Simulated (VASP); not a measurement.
# ZnPt3 (Pm-3m) in VASP: notebook, part 2 of 3

VASP 6.6.1.

## Step 3: Single point, PBEsol

Input file INCAR:

```
SYSTEM = ZnPt3
  ALGO = Fast
  EDIFF = 1E-7
  ENCUT = 520
  GGA = PS
  ISIF = 2
  ISMEAR = 0
  LASPH = .TRUE.
  LCHARG = .TRUE.
  LELF = .TRUE.
  LREAL = .FALSE.
  LVHAR = .TRUE.
  LWAVE = .FALSE.
  NBANDS = 29
  NELM = 100
  PREC = Accurate
  SIGMA = 0.15
```

Input file KPOINTS:

```
k-points
0
G
  12 12 12
  0 0 0
```

Input file POSCAR:

```
ZnPt3
1.0
    3.8746197107      0.0000000000      0.0000000000
    0.0000000000      3.8746197107      0.0000000000
    0.0000000000      0.0000000000      3.8746197107
Zn Pt
1 3
Direct
    0.0000000000      0.0000000000      0.0000000000
    0.0000000000      0.5000000000      0.5000000000
    0.5000000000      0.0000000000      0.5000000000
    0.5000000000      0.5000000000      0.0000000000
```

Potentials or basis: VASP PAW PBE potentials, release 64 (Zn, Pt).

Started as:

```sh
$ cat potpaw_PBE.64/Zn/POTCAR potpaw_PBE.64/Pt/POTCAR > POTCAR
$ mpirun -np 1 vasp_std > vasp.out
```

OUTCAR:

```text
SYSTEM = ZnPt3
   EDIFF = 1E-7
   ENCUT = 520
   GGA = PS
   ISIF = 2
   ISMEAR = 0
   LASPH = .TRUE.
   LREAL = .FALSE.
   NELM = 100
   PREC = Accurate

 ion  position               nearest neighbor table
   1  0.000  0.000  0.000-   2 2.74   3 2.74   4 2.74   2 2.74   3 2.74   2 2.74   4 2.74   2 2.74
                             3 2.74   4 2.74   3 2.74   4 2.74
   2  0.000  0.500  0.500-   1 2.74   3 2.74   4 2.74   1 2.74   4 2.74   1 2.74   3 2.74   1 2.74
                             3 2.74   4 2.74   4 2.74   3 2.74
   3  0.500  0.000  0.500-   1 2.74   2 2.74   4 2.74   1 2.74   4 2.74   2 2.74   4 2.74   4 2.74
                             1 2.74   2 2.74   1 2.74   2 2.74
   4  0.500  0.500  0.000-   1 2.74   2 2.74   3 2.74   2 2.74   3 2.74   1 2.74   3 2.74   3 2.74
                             1 2.74   2 2.74   2 2.74   1 2.74

  LATTYP: Found a simple cubic cell.
 ALAT       =     3.8746197107

  Lattice vectors:

 A1 = (   3.8746197107,   0.0000000000,   0.0000000000)
 A2 = (   0.0000000000,   3.8746197107,   0.0000000000)
 A3 = (   0.0000000000,   0.0000000000,   3.8746197107)

Analysis of symmetry for initial positions (statically):
[... 175 lines left out ...]
  free energy    TOTEN  =       -23.77395194 eV

  energy without entropy =      -23.73500439  energy(sigma->0) =      -23.75447817

 E-fermi :   9.2763     XC(G=0): -13.3847

 val. band max:        9.2744535770   @ k =   0.0833   0.0833   0.0000
 cond. band min:       9.2792677618   @ k =   0.0833   0.0833   0.0833
 fundamental gap:      0.0048141849
 Fermi energy:         9.2762723520

 k-point     1 :       0.0000    0.0000    0.0000
  band No.  band energies     occupation
      1      -1.0669      2.00000
      2       1.7845      2.00000
      3       1.7845      2.00000
      4       2.0098      2.00000
      5       2.0375      2.00000
      6       2.0375      2.00000
[... 757 lines left out ...]
     28      19.6150      0.00000
     29      20.2078      0.00000

 [... further k-points ...]
[... 5 lines left out ...]
  --------------------------------------------------------------------------------------
  -------------------------------------------------------------------------------------
  Total        0.0267801      0.0267801      0.0267801     -0.0000000     -0.0000000     -0.0000000
  in kB        0.7376240      0.7376240      0.7376240     -0.0000000     -0.0000000     -0.0000000
  external PRESSURE =       0.7376240 kB  Pullay stress =       0.0000000 kB

 VOLUME and BASIS-vectors are now :
 -----------------------------------------------------------------------------
  energy-cutoff  :      520.00
  volume of cell :       58.17
      direct lattice vectors                 reciprocal lattice vectors
     3.874619711  0.000000000  0.000000000     0.258089845  0.000000000  0.000000000
     0.000000000  3.874619711  0.000000000     0.000000000  0.258089845  0.000000000
     0.000000000  0.000000000  3.874619711     0.000000000  0.000000000  0.258089845

 POSITION                                       TOTAL-FORCE (eV/Angst)
 -----------------------------------------------------------------------------------
      0.00000      0.00000      0.00000         0.000000      0.000000      0.000000
      0.00000      1.93731      1.93731         0.000000      0.000000      0.000000
      1.93731      0.00000      1.93731         0.000000      0.000000      0.000000
      1.93731      1.93731      0.00000         0.000000      0.000000      0.000000
 -----------------------------------------------------------------------------------
    total drift:                                0.000000      0.000000     -0.000000

  FREE ENERGIE OF THE ION-ELECTRON SYSTEM (eV)
  ---------------------------------------------------
  free  energy   TOTEN  =       -23.7739519401 eV

  energy  without entropy=      -23.7350043910  energy(sigma->0) =      -23.75447817
```

OSZICAR:

```text
N       E                     dE             d eps       ncg     rms          rms(c)
DAV:   1     0.316388393580E+03    0.31639E+03   -0.20952E+04  4912   0.175E+03
DAV:   2    -0.258370403476E+01   -0.31897E+03   -0.30130E+03  5125   0.390E+02
DAV:   3    -0.248155490021E+02   -0.22232E+02   -0.21496E+02  5302   0.996E+01
DAV:   4    -0.252367776872E+02   -0.42123E+00   -0.41904E+00  5567   0.135E+01
DAV:   5    -0.252428927290E+02   -0.61150E-02   -0.61146E-02  5295   0.169E+00    0.211E+01
RMM:   6    -0.239131144490E+02    0.13298E+01   -0.26549E+00  4948   0.111E+01    0.110E+01
RMM:   7    -0.237925753168E+02    0.12054E+00   -0.34272E-01  5306   0.342E+00    0.420E+00
RMM:   8    -0.237741279348E+02    0.18447E-01   -0.37500E-02  5266   0.157E+00    0.177E-01
RMM:   9    -0.237739779265E+02    0.15001E-03   -0.52452E-03  5406   0.454E-01    0.176E-01
RMM:  10    -0.237739330406E+02    0.44886E-04   -0.12719E-03  5536   0.264E-01    0.674E-02
RMM:  11    -0.237739651749E+02   -0.32134E-04   -0.39670E-04  5762   0.158E-01    0.512E-02
RMM:  12    -0.237739540275E+02    0.11147E-04   -0.13768E-04  5768   0.775E-02    0.273E-02
RMM:  13    -0.237739544499E+02   -0.42246E-06   -0.22919E-05  5662   0.267E-02    0.273E-02
RMM:  14    -0.237739517711E+02    0.26789E-05   -0.16176E-05  5591   0.359E-02    0.799E-03
RMM:  15    -0.237739519574E+02   -0.18628E-06   -0.23247E-06  5427   0.885E-03    0.298E-03
RMM:  16    -0.237739519401E+02    0.17217E-07   -0.48245E-07  4016   0.425E-03
   1 F= -.23773952E+02 E0= -.23754478E+02  d E =-.389475E-01
```

stdout:

```text
POSCAR found type information on POSCAR ZnPt
 POSCAR found :  2 types and       4 ions
 scaLAPACK will be used
 -----------------------------------------------------------------------------
|                                                                             |
|                                                                             |
|     You enforced a specific xc type in the INCAR file but a different       |
|     I HOPE YOU KNOW WHAT YOU ARE DOING!                                     |
|                                                                             |
 -----------------------------------------------------------------------------

 LDA part: xc-table for (Slater+PW92), standard interpolation
 POSCAR, INCAR and KPOINTS ok, starting setup
 FFT: planning ... GRIDC
 FFT: planning ... GRID_SOFT
 FFT: planning ... GRID
 WAVECAR not read
 entering main loop
WARNING in EDDRMM: call to ZHEGV failed, returncode =   8  4     28
```

Wall time 64 s (1 thread of Intel Xeon 6975P-C (Granite Rapids), shared host); peak memory 0.25 GiB.

Results:

- Free energy: -23.7740 eV
- Pressure: 0.1 GPa
- Band gap on the k mesh: zero (band 21 reaches 10.06 eV, above the bottom of band 22 at 8.85 eV)

Caveat: the PAW data sets were made with another functional, which shifts forces and pressure a little; spin-orbit coupling is left out, which moves the levels of the heavy elements.

[end of part 2 of 3]
